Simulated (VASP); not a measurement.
# SrAl2H2 (P-3m1) in VASP: a series of runs

SrAl2H2 is run at these levels: r2SCAN; tasks: single point.

Everything below comes from runs of VASP 6.6.1. Logs are shortened: lines on timing, memory, paths and dates and some standing lists are left out, and cuts for length are marked.

**1. The cell of the first run**

Symmetry: P-3m1, No. 164, trigonal system. Conventional cell: a = 4.467 Å, b = 4.467 Å, c = 4.591 Å, α = 90.00°, β = 90.00°, γ = 120.00°. Sr (site symmetry -3m) has 6 H at 2.61 Å and 6 Al at 3.33 Å within 3.4 Å. Al (site symmetry 3m) has 1 H at 1.69 Å within 2.3 Å. H (site symmetry 3m) has 1 Al at 1.69 Å within 2.3 Å.

**2. Single point, r2SCAN (15.87 Å³/atom)**

File POSCAR:

```
SrAl2H2
1.0
    4.4666134365      0.0000000000      0.0000000000
   -2.2333067183      3.8682007049      0.0000000000
    0.0000000000      0.0000000000      4.5912164674
Sr Al H
1 2 2
Direct
    0.0000000000      0.0000000000      0.0000000000
    0.3333333333      0.6666666667      0.4602715563
    0.6666666667      0.3333333333      0.5397284437
    0.3333333333      0.6666666667      0.0914245996
    0.6666666667      0.3333333333      0.9085754004
```

File INCAR.step1:

```
ALGO     = Normal         # electronic algorithm
EDIFF    = 1E-4           # SCF threshold, eV
ENCUT    = 520            # plane-wave cutoff, eV
GGA      = PE             # functional
ISMEAR   = 0              # smearing method
LASPH    = T              # aspherical terms in the spheres
LCHARG   = F              # write CHGCAR
LREAL    = F              # projectors in reciprocal space
LWAVE    = T              # write WAVECAR
NBANDS   = 17             # bands
NELM     = 60             # most SCF steps
PREC     = Accurate       # precision mode
SIGMA    = 0.1            # smearing width, eV
```

File INCAR.step2:

```
ALGO     = Normal         # electronic algorithm
EDIFF    = 1E-7           # SCF threshold, eV
ENCUT    = 520            # plane-wave cutoff, eV
ISIF     = 2              # what is computed and relaxed
ISMEAR   = 0              # smearing method
ISTART   = 1            
LASPH    = T              # aspherical terms in the spheres
LCHARG   = F              # write CHGCAR
LMIXTAU  = T            
LREAL    = F              # projectors in reciprocal space
LWAVE    = F              # write WAVECAR
METAGGA  = R2SCAN         # meta-GGA
NBANDS   = 17             # bands
NELM     = 60             # most SCF steps
PREC     = Accurate       # precision mode
SIGMA    = 0.1            # smearing width, eV
```

File KPOINTS:

```
k-points
0
Gamma
  9 9 8
```

Potentials or basis: VASP PAW PBE potentials, release 64 (Sr_sv, Al, H).

The run is started by

```console
cat potpaw_PBE.64/Sr_sv/POTCAR potpaw_PBE.64/Al/POTCAR potpaw_PBE.64/H/POTCAR > POTCAR
cp INCAR.step1 INCAR
mpirun -np 1 vasp_std > vasp.out
cp INCAR.step2 INCAR
mpirun -np 1 vasp_std > vasp.out
```

OUTCAR:

```text
EDIFF = 1E-7
   ENCUT = 520
   ISIF = 2
   ISMEAR = 0
   ISTART = 1
   LASPH = T
   LREAL = F
   METAGGA = R2SCAN
   NELM = 60
   PREC = Accurate

 ion  position               nearest neighbor table
   1  0.000  0.000  0.000-   4 2.61   5 2.61   5 2.61   4 2.61   5 2.61   4 2.61   2 3.33   3 3.33
                             2 3.33   3 3.33   3 3.33   2 3.33   3 3.58   2 3.58   3 3.58   2 3.58
   2  0.333  0.667  0.460-   4 1.69   3 2.60   3 2.60   3 2.60   1 3.33   1 3.33   1 3.33   1 3.58
                             1 3.58   1 3.58
   3  0.667  0.333  0.540-   5 1.69   2 2.60   2 2.60   2 2.60   1 3.33   1 3.33   1 3.33   1 3.58
                             1 3.58   1 3.58
   4  0.333  0.667  0.091-   2 1.69   1 2.61   1 2.61   1 2.61
   5  0.667  0.333  0.909-   3 1.69   1 2.61   1 2.61   1 2.61

  LATTYP: Found a hexagonal cell.
 ALAT       =     4.4666134365
 C/A-ratio  =     1.0278965334

  Lattice vectors:

 A1 = (   4.4666134365,   0.0000000000,   0.0000000000)
 A2 = (  -2.2333067183,   3.8682007049,   0.0000000000)
 A3 = (   0.0000000000,   0.0000000000,   4.5912164674)

Analysis of symmetry for initial positions (statically):
=====================================================================
 Subroutine PRICEL returns:
 Original cell was already a primitive cell.

 Routine SETGRP: Setting up the symmetry group for a
 hexagonal supercell.

 Subroutine GETGRP returns: Found 12 space group operations
 (whereof 12 operations were pure point group operations)
 out of a pool of 24 trial point group operations.

The static configuration has the point symmetry D_3d.

Analysis of symmetry for dynamics (positions and initial velocities):
=====================================================================
 Subroutine PRICEL returns:
 Original cell was already a primitive cell.

 Routine SETGRP: Setting up the symmetry group for a
 hexagonal supercell.

 Subroutine GETGRP returns: Found 12 space group operations
 (whereof 12 operations were pure point group operations)
 out of a pool of 24 trial point group operations.

The dynamic configuration has the point symmetry D_3d.

 Subroutine INISYM returns: Found 12 space group operations
 (whereof 12 operations are pure point group operations),
 and found     1 'primitive' translations

----------------------------------------------------------------------------------------

                                     Primitive cell

  volume of cell :      79.3259

  direct lattice vectors                    reciprocal lattice vectors
     4.466613437  0.000000000  0.000000000     0.223883265  0.129259063  0.000000000
    -2.233306718  3.868200705  0.000000000     0.000000000  0.258518127  0.000000000
     0.000000000  0.000000000  4.591216467     0.000000000  0.000000000  0.217807199

  length of vectors
     4.466613437  4.466613437  4.591216467     0.258518127  0.258518127  0.217807199

  position of ions in fractional coordinates (direct lattice)
     0.000000000  0.000000000  0.000000000
     0.333333333  0.666666667  0.460271556
     0.666666667  0.333333333  0.539728444
     0.333333333  0.666666667  0.091424600
     0.666666667  0.333333333  0.908575400

  ion indices of the primitive-cell ions
   primitive index   ion index
                 1           1
                 2           2
                 3           3
                 4           4
                 5           5

----------------------------------------------------------------------------------------

 KPOINTS: k-points

Automatic generation of k-mesh.
 Grid dimensions read from file:
 generate k-points for:    9    9    8

 Generating k-lattice:

  Cartesian coordinates                     Fractional coordinates (reciprocal lattice)
     0.024875918  0.014362118  0.000000000     0.111111111  0.000000000  0.000000000
     0.000000000  0.028724236  0.000000000     0.000000000  0.111111111  0.000000000
     0.000000000  0.000000000  0.027225900     0.000000000  0.000000000  0.125000000

  Length of vectors
     0.028724236  0.028724236  0.027225900

  Shift w.r.t. Gamma in fractional coordinates (k-lattice)
     0.000000000  0.000000000  0.000000000

 Subroutine IBZKPT returns following result:
 ===========================================

 Found     81 irreducible k-points:

 Following reciprocal coordinates:
            Coordinates               Weight
  0.000000  0.000000  0.000000      1.000000
  0.111111  0.000000  0.000000      6.000000
  0.222222  0.000000  0.000000      6.000000
  0.333333 -0.000000  0.000000      6.000000
  0.444444  0.000000  0.000000      6.000000
  0.111111  0.111111  0.000000      6.000000
[... 16 lines left out ...]
  0.222222  0.111111  0.125000     12.000000
 -0.111111  0.333333  0.125000     12.000000
 [... further k-points ...]
   k-points           NKPTS =     81   k-points in BZ     NKDIM =     81   number of bands    NBANDS=     17
   number of dos      NEDOS =    301   number of ions     NIONS =      5
   total plane-waves  NPLWV =  46656
   dimension x,y,z NGX =    36 NGY =   36 NGZ =   36
   dimension x,y,z NGXF=    72 NGYF=   72 NGZF=   72
   ions per type =               1   2   2
   NGX,Y,Z   is equivalent  to a cutoff of  13.40, 13.40, 13.04 a.u.
   NGXF,Y,Z  is equivalent  to a cutoff of  26.80, 26.80, 26.07 a.u.
 SYSTEM =  unknown system
   PREC   = accura    normal or accurate (medium, high low for compatibility)
   ISTART =      1    job   : 0-new  1-cont  2-samecut
   ICHARG =      0    charge: 1-file 2-atom 10-const
   ISPIN  =      1    spin polarized calculation?
   LNONCOLLINEAR =      F non collinear calculations
   LSORBIT =      F    spin-orbit coupling
   LASPH  =      T    aspherical Exc in radial PAW
   ENCUT  =  520.0 eV  38.22 Ry    6.18 a.u.   8.30  8.30  8.54*2*pi/ulx,y,z
   NELM   =     60;   NELMIN=  2; NELMDL=  0     # of ELM steps
   EDIFF  = 0.1E-06   stopping-criterion for ELM
   LREAL  =      F    real-space projection
   EDIFFG = 0.1E-05   stopping-criterion for IOM
   NSW    =      0    number of steps for IOM
   IBRION =     -1    ionic relax: 0-MD 1-quasi-New 2-CG
   NFREE  =      0    steps in history (QN), initial steepest desc. (CG)
   ISIF   =      2    stress and relaxation
   ISYM   =      2    0-nonsym 1-usesym 2-fastsym
   POTIM  = 0.5000    time-step for ionic-motion
   TEBEG  =    0.0;   TEEND  =   0.0 temperature during run
   PSTRESS=    0.0 pullay stress
   NELECT =      18.0000    total number of electrons
   NUPDOWN=      -1.0000    fix difference up-down
   EMIN   =  10.00;   EMAX   =-10.00  energy-range for DOS
   EFERMI =   0.00;   METHOD = LEGACY
   ISMEAR =     0;   SIGMA  =   0.10  broadening in eV -4-tet -1-fermi 0-gaus
   EFERMI_NEDOS =   21; number of points for ismear=-14 and -15
   IALGO  =     38    algorithm
   IMIX   =      4    mixing-type and parameters
     AMIX     =   0.40;   BMIX     =  1.00
     AMIX_MAG =   1.60;   BMIX_MAG =  1.00
  volume/ion in A,a.u.               =      15.87       107.06
  Fermi-wavevector in a.u.,A,eV,Ry     =   0.998529  1.886946 13.565823  0.997060
  Thomas-Fermi vector in A             =   2.130758
   LORBIT       =      0    0 simple, 1 ext, 2 COOP (PROOUT), +10 PAW based schemes
   METAGGA = R2SCAN    functional components
   LHFCALC =     F    Hartree Fock is set to
   AEXX    =    0.0000 exact exchange contribution
   IVDW    =     0    specifies the selected vdW correction
   LEPSILON=     F    determine dielectric tensor
   LRPA    =     F    only Hartree local field effects (RPA)
 non-spin polarized calculation
 Gauss-broadening in eV      SIGMA  =   0.10
  energy-cutoff  :      520.00
  volume of cell :       79.33
 maximum number of plane-waves:      2155
 NGX is ok and might be reduce to    36
   NGX = 17   NGY = 17   NGZ = 17

 number of electron      17.9999999 magnetization

 Free energy of the ion-electron system (eV)
  ---------------------------------------------------
  ext. energy  EPLUGINS =         0.00000000
  ---------------------------------------------------
  free energy    TOTEN  =       -37.30526887 eV

  energy without entropy =      -37.30455474  energy(sigma->0) =      -37.30491181

 E-fermi :   4.4346     XC(G=0):  -9.7071

 val. band max:        4.3616588696   @ k =   0.4444   0.0000   0.0000
 cond. band min:       4.5107313771   @ k =   0.3333  -0.0000   0.1250
 fundamental gap:      0.1490725074
 Fermi energy:         4.4346116000

 k-point     1 :       0.0000    0.0000    0.0000
  band No.  band energies     occupation
      1     -32.5984      2.00000
      2     -14.0308      2.00000
      3     -13.9765      2.00000
      4     -13.9765      2.00000
      5      -4.9735      2.00000
      6      -0.0782      2.00000
[... 9 lines left out ...]
     16       9.4730      0.00000
     17       9.4730      0.00000

 k-point     2 :       0.1111    0.0000    0.0000
  band No.  band energies     occupation
      1     -32.5976      2.00000
      2     -14.0282      2.00000
      3     -13.9973      2.00000
      4     -13.9801      2.00000
      5      -4.8360      2.00000
      6      -0.3006      2.00000
[... 9 lines left out ...]
     16       9.3232      0.00000
     17       9.7498      0.00000

 k-point     3 :       0.2222    0.0000    0.0000
  band No.  band energies     occupation
      1     -32.5955      2.00000
      2     -14.0491      2.00000
      3     -14.0214      2.00000
      4     -13.9892      2.00000
      5      -4.4436      2.00000
      6      -0.8454      2.00000
[... 392 lines left out ...]
 k-point    23 :       0.2222    0.1111    0.1250
  band No.  band energies     occupation
      1     -32.5936      2.00000
      2     -14.0796      2.00000
      3     -14.0269      2.00000
      4     -14.0014      2.00000
      5      -3.9749      2.00000
      6      -1.3026      2.00000
[... 9 lines left out ...]
     16       9.8617      0.00000
     17      10.7534      0.00000

 k-point    24 :      -0.1111    0.3333    0.1250
  band No.  band energies     occupation
      1     -32.5936      2.00000
      2     -14.0792      2.00000
      3     -14.0274      2.00000
      4     -14.0013      2.00000
      5      -3.9903      2.00000
      6      -1.2248      2.00000
[... 9 lines left out ...]
     16      10.1180      0.00000
     17      10.3571      0.00000

 [... further k-points ...]

------------------------ aborting loop because EDIFF is reached ----------------------------------------

  FORCE on cell =-STRESS in cart. coord.  units (eV):
  Direction    XX          YY          ZZ          XY          YZ          ZX
  --------------------------------------------------------------------------------------
  -------------------------------------------------------------------------------------
  Total        1.3880731      1.3880731      1.3839445     -0.0000000      0.0000000     -0.0000000
  in kB       28.0354664     28.0354664     27.9520788     -0.0000000      0.0000000     -0.0000000
  external PRESSURE =      28.0076705 kB  Pullay stress =       0.0000000 kB

 VOLUME and BASIS-vectors are now :
 -----------------------------------------------------------------------------
  energy-cutoff  :      520.00
  volume of cell :       79.33
      direct lattice vectors                 reciprocal lattice vectors
     4.466613437  0.000000000  0.000000000     0.223883265  0.129259063  0.000000000
    -2.233306718  3.868200705  0.000000000     0.000000000  0.258518127  0.000000000
     0.000000000  0.000000000  4.591216467     0.000000000  0.000000000  0.217807199

 POSITION                                       TOTAL-FORCE (eV/Angst)
 -----------------------------------------------------------------------------------
      0.00000      0.00000      0.00000         0.000000      0.000000     -0.000000
     -0.00000      2.57880      2.11321         0.000000      0.000000     -0.011016
      2.23331      1.28940      2.47801        -0.000000      0.000000      0.011016
     -0.00000      2.57880      0.41975         0.000000     -0.000000      0.013409
      2.23331      1.28940      4.17147         0.000000      0.000000     -0.013409
 -----------------------------------------------------------------------------------
    total drift:                                0.000000      0.000000      0.000000

  FREE ENERGIE OF THE ION-ELECTRON SYSTEM (eV)
  ---------------------------------------------------
  free  energy   TOTEN  =       -37.3052688725 eV

  energy  without entropy=      -37.3045547424  energy(sigma->0) =      -37.30491181
```

Wall time 2.8 min (1 thread of Intel Xeon 6975P-C (Granite Rapids), shared host); peak memory 0.29 GiB.

Results:

* Free energy: -37.3053 eV
* Pressure: 2.8 GPa
* Largest force: 0.013 eV/Å
* Band gap on the k mesh: zero (bands 9 and 10 overlap by 0.47 eV)

Forces on the atoms (eV/Å):
```
Sr   0.000  0.000  0.000
Al   0.000  0.000 -0.011
Al   0.000  0.000  0.011
H    0.000  0.000  0.013
H    0.000  0.000 -0.013
```

Levels at points of the mesh, in eV from the Fermi level:
```
           k point  band 5  band 6  band 7  band 8  band 9  band 10  band 11  band 12  band 13  band 14
(0.00, 0.00, 0.00)   -9.41   -4.51   -3.57   -0.62   -0.62     0.47     2.93     2.93     4.30     4.30
(0.00, 0.00, 0.50)   -7.85   -7.38   -2.77    0.39    0.39     1.24     1.24     2.07     2.07     2.10
```

Caveat: the PAW data sets were made with another functional, which shifts forces and pressure a little.

**3. Single point, r2SCAN (16.37 Å³/atom)**

This run uses another cell than the first one, of 16.37 Å³/atom.

File POSCAR:

```
SrAl2H2
1.0
    4.4933673206      0.0000000000      0.0000000000
   -2.2466836603      3.8913702481      0.0000000000
    0.0000000000      0.0000000000      4.6814947569
Sr Al H
1 2 2
Direct
    0.0000000000      0.0000000000      0.0000000000
    0.3333333333      0.6666666667      0.4596361373
    0.6666666667      0.3333333333      0.5403638627
    0.3333333333      0.6666666667      0.0974836859
    0.6666666667      0.3333333333      0.9025163141
```

File INCAR.step1:

```
PREC = Accurate
ENCUT = 520
ISMEAR = 0
SIGMA = 0.1
LREAL = False
LASPH = True
NELM = 80
NBANDS = 17
GGA = PE
ALGO = Normal
EDIFF = 1E-4
LWAVE = True
LCHARG = False
```

File INCAR.step2:

```
PREC = Accurate
ENCUT = 520
EDIFF = 1E-6
ISMEAR = 0
SIGMA = 0.1
LREAL = False
LASPH = True
NELM = 80
ALGO = Normal
ISIF = 2
LWAVE = False
LCHARG = True
METAGGA = R2SCAN
LMIXTAU = True
LELF = True
LVHAR = True
NBANDS = 17
ISTART = 1
```

File KPOINTS:

```
regular mesh
0
Gamma
  9 9 8
```

Potentials or basis: VASP PAW PBE potentials, release 64 (Sr_sv, Al, H).

The run is started by

```console
cat potpaw_PBE.64/Sr_sv/POTCAR potpaw_PBE.64/Al/POTCAR potpaw_PBE.64/H/POTCAR > POTCAR
cp INCAR.step1 INCAR
mpirun -np 1 vasp_std > vasp.out
cp INCAR.step2 INCAR
mpirun -np 1 vasp_std > vasp.out
```

It took 2.3 min on 1 thread of Intel Xeon 6975P-C (Granite Rapids), shared host; peak memory 0.3 GiB.

The run converged. Its results:

| Quantity | Value |
| --- | --- |
| Free energy | -37.3392 eV |
| Pressure | 1.3 GPa |
| Largest force | 0.013 eV/Å |
| Band gap on the k mesh | zero (bands 9 and 10 overlap by 0.44 eV) |

Forces in eV/Å, atoms in the order of the input:
```
Sr   0.000  0.000  0.000
Al   0.000  0.000 -0.002
Al   0.000  0.000  0.002
H    0.000  0.000  0.013
H    0.000  0.000 -0.013
```

Levels at points of the mesh, in eV from the Fermi level:
```tsv
k point	band 6	band 7	band 8	band 9	band 10	band 11	band 12	band 13
(0.00, 0.00, 0.00)	-4.62	-3.61	-0.58	-0.58	0.47	2.89	2.89	4.18
(0.00, 0.00, 0.50)	-7.32	-2.76	0.37	0.37	1.26	1.26	1.92	2.08
```

Caveat: the PAW data sets were made with another functional, which shifts forces and pressure a little.

**4. Single point, r2SCAN (17.89 Å³/atom)**

This run uses another cell than the first one, of 17.89 Å³/atom.

File POSCAR:

```
SrAl2H2
1.0
    4.5783264120      0.0000000000      0.0000000000
   -2.2891632060      3.9649469796      0.0000000000
    0.0000000000      0.0000000000      4.9277539215
Sr Al H
1 2 2
Direct
    0.0000000000      0.0000000000      0.0000000000
    0.3333333333      0.6666666667      0.4587695629
    0.6666666667      0.3333333333      0.5412304371
    0.3333333333      0.6666666667      0.1125445420
    0.6666666667      0.3333333333      0.8874554580
```

File INCAR.step1:

```
SYSTEM = SrAl2H2
PREC = Accurate
ENCUT = 520
ISMEAR = 0
SIGMA = 0.1
LREAL = .FALSE.
LASPH = .TRUE.
NELM = 80
NBANDS = 17
GGA = PE
ALGO = Normal
EDIFF = 1E-4
LWAVE = .TRUE.
LCHARG = .FALSE.
```

File INCAR.step2:

```
SYSTEM = SrAl2H2
PREC = Accurate
ENCUT = 520
EDIFF = 1E-6
ISMEAR = 0
SIGMA = 0.1
LREAL = .FALSE.
LASPH = .TRUE.
NELM = 80
ALGO = Normal
ISIF = 2
LWAVE = .FALSE.
LCHARG = .FALSE.
METAGGA = R2SCAN
LMIXTAU = .TRUE.
NBANDS = 17
ISTART = 1
```

File KPOINTS:

```
Automatic mesh
0
G
  9 9 8
  0 0 0
```

The run is started by

```console
cat potpaw_PBE.64/Sr_sv/POTCAR potpaw_PBE.64/Al/POTCAR potpaw_PBE.64/H/POTCAR > POTCAR
cp INCAR.step1 INCAR
mpirun -np 1 vasp_std > vasp.out
cp INCAR.step2 INCAR
mpirun -np 1 vasp_std > vasp.out
```

It took 2.7 min on 1 thread of Intel Xeon 6975P-C (Granite Rapids), shared host; peak memory 0.32 GiB.

It converged, with:

| Property | Result |
| --- | --- |
| Free energy | -37.3144 eV |
| Pressure | -2.3 GPa |
| Largest force | 0.013 eV/Å |
| Band gap on the k mesh | zero (bands 9 and 10 overlap by 0.35 eV) |

Forces in eV/Å, atoms in the order of the input:
```
Sr   0.000  0.000  0.000
Al   0.000  0.000 -0.007
Al   0.000  0.000  0.007
H    0.000  0.000  0.013
H    0.000  0.000 -0.013
```

Levels at points of the mesh, in eV from the Fermi level:
```tsv
k point	band 7	band 8	band 9	band 10	band 11	band 12
(0.00, 0.00, 0.00)	-3.67	-0.49	-0.49	0.44	2.77	2.77
(0.00, 0.00, 0.50)	-2.78	0.29	0.29	1.28	1.28	1.46
```

Caveat: the PAW data sets were made with another functional, which shifts forces and pressure a little.

**5. The runs side by side**

```csv
cell,gap on the mesh (eV),pressure (GPa),largest force (eV/Å)
"a = 4.467, b = 4.467, c = 4.591 Å, angles 90.0, 90.0, 120.0°, 5 atoms, atomic positions A",none,2.8,0.01
"a = 4.493, b = 4.493, c = 4.681 Å, angles 90.0, 90.0, 120.0°, 5 atoms, atomic positions B",none,1.3,0.01
"a = 4.578, b = 4.578, c = 4.928 Å, angles 90.0, 90.0, 120.0°, 5 atoms, atomic positions C",none,-2.3,0.01
```

Alike in all rows: task single point; level r2SCAN; potentials or basis VASP PAW PBE potentials, release 64 (Sr_sv, Al, H); no spin polarisation; k mesh 9 × 9 × 8; cutoff (eV) 520; smearing gaussian 0.1 eV.

Caveats: the PAW data sets were made with another functional, which shifts forces and pressure a little.

Absolute energies hang on the potentials; compare differences alone.

The gap in the log of VASP goes by the Fermi energy; the results here count the filled bands.